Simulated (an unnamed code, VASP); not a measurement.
## TaS2: VASP beside the unnamed code

Aim: how closely do two programs agree when they are given the same cell, functional and k mesh? Of the first pair: The structure shown is the start of the unnamed-code relaxation below; VASP solves that cell, so the two are compared at the walk's first step.

Main program and level: unnamed code; plane waves, with VASP 6.6.1 beside it; PBEsol with D3(BJ).

## Step 1: Set-up

The cell holds 6 atoms: 4 S and 2 Ta. Cell: a = 3.360 Å, b = 3.360 Å, c = 24.323 Å, α = 90.0°, β = 90.0°, γ = 120.0°. It derives from TaS2. As first built, before any earlier steps moved the atoms or strained the cell (in the runner's words): kind sheets cut from a layered crystal; sheets 2. Vacuum lies along c.

## Step 2: unnamed code: relaxation, PBEsol with D3(BJ)

The unnamed code runs on its default PAW (the set named soft_2) files.

The two programs are compared at the cell with which this relaxation starts, whose forces are those of its first step.

Input file input.yaml:

```yaml
crystal:
  lattice:
    - [3.35982454, 0.0, 0.0]
    - [-1.67991227, 2.909693404, 0.0]
    - [0.0, 0.0, 24.3234883495]
  atoms:
    - { symbol: S, position: [0.333333333, 0.666666667, 0.69165607] }
    - { symbol: Ta, position: [0.666666667, 0.333333333, 0.628246714] }
    - { symbol: S, position: [0.333333333, 0.666666667, 0.564790947] }
    - { symbol: S, position: [0.666666667, 0.333333333, 0.433623887] }
    - { symbol: Ta, position: [0.0, 0.0, 0.370950611] }
    - { symbol: S, position: [0.333333333, 0.666666667, 0.30834393] }
kpoints:
  mp_grid: { grid: [12, 12, 1] }
scf:
  occupations: { method: fermi_dirac, width: 0.05 }
  n_extra_bands: 8
hamiltonian:
  xc: pbesol
  pseudopotentials: { kind: paw }
  dispersion: d3bj
output:
  forces: true
  write_potential: true
  volumetric_format: []
efield:
  axis: 3
  dipole_correction: true
relax:
  f_tol: 0.03
  max_steps: 45
  cell: { fix: [c, alpha, beta] }
```

On the command line:

```
$ dft run input.yaml --threads 2 --pin off --max-ram 4096MiB --backend cpu --events-out ev --progress --plain --runs-dir out
```

Numbers of over 12 decimals in the logs are rounded to 6 here.

The log of the run:

```text
scf.n_extra_bands = 8 over 25 filled bands (N_el = 50.0): the run solves 33 bands
Engine: dft, aarch64-unknown-linux-gnu
Pseudopotentials: kind: paw
Pseudopotential: S, paw, valence charge 6, recommended cutoff 420 eV (normal), S.paw
Pseudopotential: Ta, paw, valence charge 13, recommended cutoff 420 eV (normal), Ta.paw
Functional definition: PBEsol
  exchange = pbesol_x
  correlation = pbesol_c
Crystal: 6 atoms, lattice volume = 237.788 Å³
Basis set: ecut = 420 eV, 4713 PW (Γ), exchange–correlation on 48×48×360 points (8 copies of the dense FFT grid, shifted against one another)
Bands: 33, of which v1, the nominal top of the filled ones, is band 25 counted from 1 (24 counted from 0)
Symmetry: 6 space group operations
Space group: P3m1 (ITA 156), of the structure as read, at distance tolerance 6.2e-5 Å
k-points: 19 of 144 (time reversal used)
Non-local potential: S, projectors of the file, l = 0: 2, l = 1: 2, l = 2: 2
Non-local potential: Ta, projectors of the file, l = 0: 3, l = 1: 2, l = 2: 2, l = 3: 1
PAW form: soft (Blöchl's): semilocal exchange-correlation on the pseudo side does not see the compensation charge
PAW frozen core: S, regenerated for the run's functional, and the local potential with it (the file was generated under x = pbe(κ = 0.804, μ = 0.219515), c = pbe(β = 0.066725))
PAW frozen core: Ta, regenerated for the run's functional, and the local potential with it (the file was generated under x = pbe(κ = 0.804, μ = 0.219515), c = pbe(β = 0.066725))
PAW one-centre angular grid: S, 110 points (default); XC on 64 Gauss nodes
PAW one-centre angular grid: Ta, 590 points (default); XC on 64 Gauss nodes
Initial density: superposition of atomic densities (neutral atoms: chi_scale 0, normalization atom), corrected by the library's trained network
Initial wavefunctions: pseudopotential atomic-orbital guess
Functional: x = pbesol(κ = 0.804, μ = 0.123457), c = pbesol(β = 0.046)
SCF iter   1: F=—  HF=-23160.906914 eV  |F-HF|=—  |Δ(HF+E_count)|=         —  Δρ=5.52e-3  dr2=9.48e-1  ethr=1.77e-3  p=-0.008 e·Å  D=-6.31e-3 V/Å  ΔV_dip=0.15 eV  dr2_dipole=4.45e-1  V_vac-E_F(+/−)=5.77/5.62 eV  ⟨swp⟩=8.2  Hψ=3354  notcnv=0  defer=8
efield: sawtooth ramp at fractional position 0.9500 (placed from the atoms, in the widest stretch of the axis that holds none; the zero of the levels goes with the place), width 0.1000; the density the first Hamiltonian is built on has a dipole p = -0.008 e·Å; the dipole correction subtracts the counter field D = -6.31e-3 V/Å, which shifts the + side's vacuum level by +0.15 eV against the − side's; the planar-averaged density in the ramp window peaks in size at 7.3e-5 e/Å³
preconditioner: auto → LDOS  [metal: Δε(μ)=0.079 eV  Ē_g=8.393 eV  σ=0.050 eV  W_gap=0.37  n_scr=16 (ndim 8)  ℏωp=14.0 eV  f_vac=0.482  D(μ)=2.67/eV (n_scr^D=10)  β→1.0]
SCF iter   2: F=—  HF=-23160.880062 eV  |F-HF|=—  |Δ(HF+E_count)|=   2.69e-2  Δρ=3.10e-3  dr2=8.31e-2  ethr=1.77e-3  p=-0.057 e·Å  D=-4.32e-2 V/Å  ΔV_dip=1.05 eV  dr2_dipole=2.74e-2  V_vac-E_F(+/−)=6.04/4.99 eV  ⟨swp⟩=1.5  Hψ=794  notcnv=0  defer=28
SCF iter   3: F=—  HF=-23160.870195 eV  |F-HF|=—  |Δ(HF+E_count)|=   9.87e-3  Δρ=7.62e-4  dr2=1.61e-2  ethr=1.66e-4  p=-0.046 e·Å  D=-3.51e-2 V/Å  ΔV_dip=0.85 eV  dr2_dipole=7.06e-3  V_vac-E_F(+/−)=5.98/5.12 eV  ⟨swp⟩=2.1  Hψ=969  notcnv=0  defer=32
SCF iter   4: F=—  HF=-23160.869904 eV  |F-HF|=—  |Δ(HF+E_count)|=   2.91e-4  Δρ=1.99e-4  dr2=2.60e-4  ethr=3.21e-5  p=-0.048 e·Å  D=-3.68e-2 V/Å  ΔV_dip=0.90 eV  dr2_dipole=3.87e-5  V_vac-E_F(+/−)=5.99/5.09 eV  ⟨swp⟩=1.0  Hψ=595  notcnv=0  defer=32
SCF iter   5: F=—  HF=-23160.869884 eV  |F-HF|=—  |Δ(HF+E_count)|=   2.03e-5  Δρ=5.99e-5  dr2=1.21e-5  ethr=5.21e-7  p=-0.048 e·Å  D=-3.67e-2 V/Å  ΔV_dip=0.89 eV  dr2_dipole=7.46e-7  V_vac-E_F(+/−)=5.99/5.09 eV  ⟨swp⟩=2.0  Hψ=918  notcnv=0  defer=32
SCF iter   6: F=—  HF=-23160.869993 eV  |F-HF|=—  |Δ(HF+E_count)|=   1.09e-4  Δρ=2.30e-5  dr2=9.99e-6  ethr=2.42e-8  p=-0.048 e·Å  D=-3.68e-2 V/Å  ΔV_dip=0.89 eV  dr2_dipole=2.92e-6  V_vac-E_F(+/−)=5.99/5.09 eV  ⟨swp⟩=2.3  Hψ=947  notcnv=0  defer=32
SCF iter   7: F=-23160.869993 eV  HF=-23160.869993 eV  |F-HF|=1.70e-7  |Δ(HF+E_count)|=   3.13e-7  Δρ=6.50e-6  dr2=9.85e-8  ethr=2.00e-10  p=-0.048 e·Å  D=-3.67e-2 V/Å  ΔV_dip=0.89 eV  dr2_dipole=7.15e-9  V_vac-E_F(+/−)=5.99/5.09 eV  ⟨swp⟩=10.8  Hψ=5231  notcnv=0
SCF 1 converged in 7 iterations: F = -23160.869993 eV  dr2 = 9.85e-8
  greatest PAW one-centre occupation: 1.000 electrons in one spin orbital (limit 2), on the Ta atom at site 1 (counted from 0), in its partial waves of l = 0
[...]
SCF iter   3: F=—  HF=-23161.081848 eV  |F-HF|=—  |Δ(HF+E_count)|=   2.19e-5  Δρ=5.62e-5  dr2=2.70e-5  ethr=4.39e-7  p=-0.041 e·Å  D=-3.24e-2 V/Å  ΔV_dip=0.79 eV  dr2_dipole=1.73e-6  V_vac-E_F(+/−)=5.91/5.12 eV  ⟨swp⟩=2.1  Hψ=849  notcnv=0
SCF iter   4: F=—  HF=-23161.081940 eV  |F-HF|=—  |Δ(HF+E_count)|=   9.28e-5  Δρ=1.51e-5  dr2=1.85e-6  ethr=5.40e-8  p=-0.041 e·Å  D=-3.25e-2 V/Å  ΔV_dip=0.79 eV  dr2_dipole=1.44e-7  V_vac-E_F(+/−)=5.91/5.12 eV  ⟨swp⟩=2.1  Hψ=830  notcnv=0
[...]
efield: sawtooth ramp at fractional position 0.9500 (handed on by an earlier solve), width 0.1000; the density the first Hamiltonian is built on has a dipole p = -0.041 e·Å; the dipole correction subtracts the counter field D = -3.25e-2 V/Å, which shifts the + side's vacuum level by +0.79 eV against the − side's; the planar-averaged density in the ramp window peaks in size at 5.1e-6 e/Å³
eigensolver tolerance schedule: the retry pair's looser diagonalisation over-reported the residual by 820.11 of it (diagonalisation noise at 0.13 of the residual, at the tolerance the schedule requests for it); recorded, not acted on — ethr = c·dr2/N_el stays at c = 1.0e-1
preconditioner: auto → LDOS  [metal: Δε(μ)=0.066 eV  Ē_g=8.716 eV  σ=0.050 eV  W_gap=0.31  n_scr=16 (ndim 8)  ℏωp=14.4 eV  f_vac=0.506  D(μ)=2.98/eV (n_scr^D=10)  β→1.0]
SCF iter   2: F=—  HF=-23161.081263 eV  |F-HF|=—  |Δ(HF+E_count)|=   1.71e-4  Δρ=2.55e-6  dr2=2.26e-8  ethr=5.47e-10  p=-0.041 e·Å  D=-3.25e-2 V/Å  ΔV_dip=0.79 eV  dr2_dipole=2.62e-10  V_vac-E_F(+/−)=5.91/5.12 eV  ⟨swp⟩=3.5  Hψ=1536  notcnv=0
SCF iter   3: F=—  HF=-23161.081263 eV  |F-HF|=—  |Δ(HF+E_count)|=  4.22e-10  Δρ=1.44e-6  dr2=1.27e-8  ethr=4.52e-11  p=-0.041 e·Å  D=-3.25e-2 V/Å  ΔV_dip=0.79 eV  dr2_dipole=1.33e-10  V_vac-E_F(+/−)=5.91/5.12 eV  ⟨swp⟩=2.5  Hψ=1154  notcnv=0
SCF iter   4: F=—  HF=-23161.081263 eV  |F-HF|=—  |Δ(HF+E_count)|=  2.73e-10  Δρ=5.40e-7  dr2=1.49e-9  ethr=2.55e-11  p=-0.041 e·Å  D=-3.25e-2 V/Å  ΔV_dip=0.79 eV  dr2_dipole=2.09e-12  V_vac-E_F(+/−)=5.91/5.12 eV  ⟨swp⟩=2.0  Hψ=831  notcnv=0
SCF iter   5: F=—  HF=-23161.081263 eV  |F-HF|=—  |Δ(HF+E_count)|=  6.51e-10  Δρ=1.44e-7  dr2=1.44e-10  ethr=2.98e-12  p=-0.041 e·Å  D=-3.25e-2 V/Å  ΔV_dip=0.79 eV  dr2_dipole=1.36e-12  V_vac-E_F(+/−)=5.91/5.12 eV  ⟨swp⟩=2.1  Hψ=962  notcnv=0
SCF iter   6: F=-23161.081263 eV  HF=-23161.081263 eV  |F-HF|=2.91e-11  |Δ(HF+E_count)|=  1.96e-10  Δρ=3.62e-8  dr2=8.52e-12  ethr=1.00e-12  p=-0.041 e·Å  D=-3.25e-2 V/Å  ΔV_dip=0.79 eV  dr2_dipole=6.55e-13  V_vac-E_F(+/−)=5.91/5.12 eV  ⟨swp⟩=9.8  Hψ=3875  notcnv=0
SCF 6 converged in 6 iterations: F = -23161.081263 eV  dr2 = 8.52e-12
relax step   6: F+E_penalty+E_count = -23161.08126259 eV  Δ(F+E_penalty+E_count) = +6.778e-4 eV  max|allowed force component| = 9.768e-3 eV/Å  Δτ_max = 0.0000 Å  P = +0.016 GPa  Ω = 226.330 Å³  fix = [c, alpha, beta]  reactions: c +0.026 GPa  stress off target by 1.09e-2 GPa on what of the cell is left free  SCF on the basis re-selected at this cell (its energy is not comparable with the rows above)  (6 SCF iters)
basis re-selected at this cell: Δ(F+E_penalty+E_count) = +6.778e-4 eV, ΔP = -0.003 GPa vs the last step (what re-selecting the basis moved, of the pressure what is left beyond the Pulay correction that the steps carried, after the strain that the cell walked since its last selection, with what the two solves' SCF thresholds leave and, on support functions, any second-order correction that the steps lacked; it is no m [...]
SCF converged after 6 iterations
Free energy (F): -23161.081263 eV
Harris-Foulkes:  -23161.081263 eV  (|F-HF|=2.91e-11)
Internal energy: -23161.056248 eV  (E = F + TS)
E sigma→0 (E₀):  -23161.068755 eV
Entropy (-TS):   -0.025014 eV (-4.169 meV/atom)
Fermi energy:    2.373148 eV
Dipole field:    D = -0.032545 V/Å  (p = -0.040707 e·Å, saw-weighted, corrected)
Work function:   Φ+ = 5.9096 eV   Φ− = 5.1179 eV
Levels:          The Fermi level and band energies are counted from a zero that moves with the ramp; work functions are not
--- Per-component energies (eV) ---
  E_band       = -761.911925
  E_kinetic    = 1164.469541
  E_local      = -33619.023545  (includes V_loc(G=0)·N_el)
  E_nonlocal   = 149.205606
  E_hartree    = 16277.600497
  E_xc         = -821.123617
  E_vxc        = -760.518034  (∫ρ·V_xc dr)
  E_paw        = -18882.302220  (= ΣΔE_a)
  E_vpaw       = -251.233715  (= ΣTr[D̂ρ^β])
  E_aug_tail   = 0.000295  (compensation charges beyond the density's cutoff)
  E_efield     = 0.000662  (sawtooth field / dipole correction)
  E_vefield    = -0.012984  (∫n·V_field dr)
  E_ewald      = 12571.367587
  E_disp       = -1.926145  (pairwise vdW)
  E_core_change = 0.675090  (= ΣΔE_core)
  E_smearing   = -0.025014  (= −TS)
  E_closure    = -0.000000  (closes the sum)
  Σ components = -23161.081263   (vs F -23161.081263, Δ=0.00e0)
--- Forces (eV/Å), atoms counted from 1 ---
  atom   1  S      0.00000000     0.00000000     0.00025422
  atom   2  Ta    -0.00000000     0.00000000     0.00976782
  atom   3  S      0.00000000     0.00000000     0.00037598
  atom   4  S     -0.00000000     0.00000000    -0.00847713
  atom   5  Ta     0.00000000     0.00000000     0.00404769
  atom   6  S      0.00000000     0.00000000    -0.00596948
  max |Σ_I F_I| component: 8.97e-7 eV/Å
--- Stress (GPa, compression-positive) ---
        0.010899       0.000000       0.000000
        0.000000       0.010899      -0.000000
        0.000000      -0.000000       0.025559
  P = ⅓ Tr σ = 0.0158 GPa (0.158 kbar)
--- Band table (eV; the first three rows and the last of 19) ---
  k-point 0: bands = [... 21 lower, 1.1367, 1.8969, 1.8969, 2.6040, 2.6040, 2.7659, 3.6794, 5.6824, ... 4 higher]
  k-point 1: bands = [... 21 lower, 0.9843, 1.3849, 1.4227, 2.6138, 3.0380, 3.1038, 3.6214, 5.6831, ... 4 higher]
  k-point 2: bands = [... 21 lower, 0.5235, 0.8676, 1.3362, 2.3209, 2.8580, 3.7328, 3.7472, 5.5526, ... 4 higher]
  k-point 18: bands = [... 21 lower, -1.0993, -0.1746, 0.4199, 3.0775, 4.0450, 4.1020, 4.1372, 4.9163, ... 4 higher]
--- Relaxed structure (5 steps of the walk, 5 accepted, 1 SCFs on fresh bases) ---
  F+E_penalty+E_count = -23161.08126259 eV   max|allowed force component| = 9.768e-3 eV/Å   (the final SCF, on the basis selected at the relaxed cell)
  cell:  # Å, volume = 226.3303 Å³
    - [3.277880, 0, 0]
    - [-1.638940, 2.838728, 0]
    - [0, 0, 24.3234883495]
  atoms:
    - { symbol: S, position: [0.333333, 0.666667, 0.679842] }
    - { symbol: Ta, position: [0.666667, 0.333333, 0.616032] }
    - { symbol: S, position: [0.333333, 0.666667, 0.551966] }
    - { symbol: S, position: [0.666667, 0.333333, 0.446865] }
    - { symbol: Ta, position: [6.167905699542372e-18, -1.1307827102902976e-17, 0.383433] }
    - { symbol: S, position: [0.333333, 0.666667, 0.319475] }
```

Run time: 42 s. Hardware: 2 threads of Arm Neoverse V1, shared host; peak memory 0.5 GiB.

(Continued in part 2 of 2.)

[Lines on the potential files, build, host, timing and source positions are cut from VASP's logs without a mark.]

[Logs are printed without paths, hosts, clocks, repeated set-up lines and the standing remarks that a program may print on its own settings, such as how far it seeks lower states.]

[Hosts, paths, dates, database ids (printed as entryN), source tags and the programs' standing remarks are cut or masked in the printed files.]

[VASP runs that did not converge can be left out without a line of their own.]
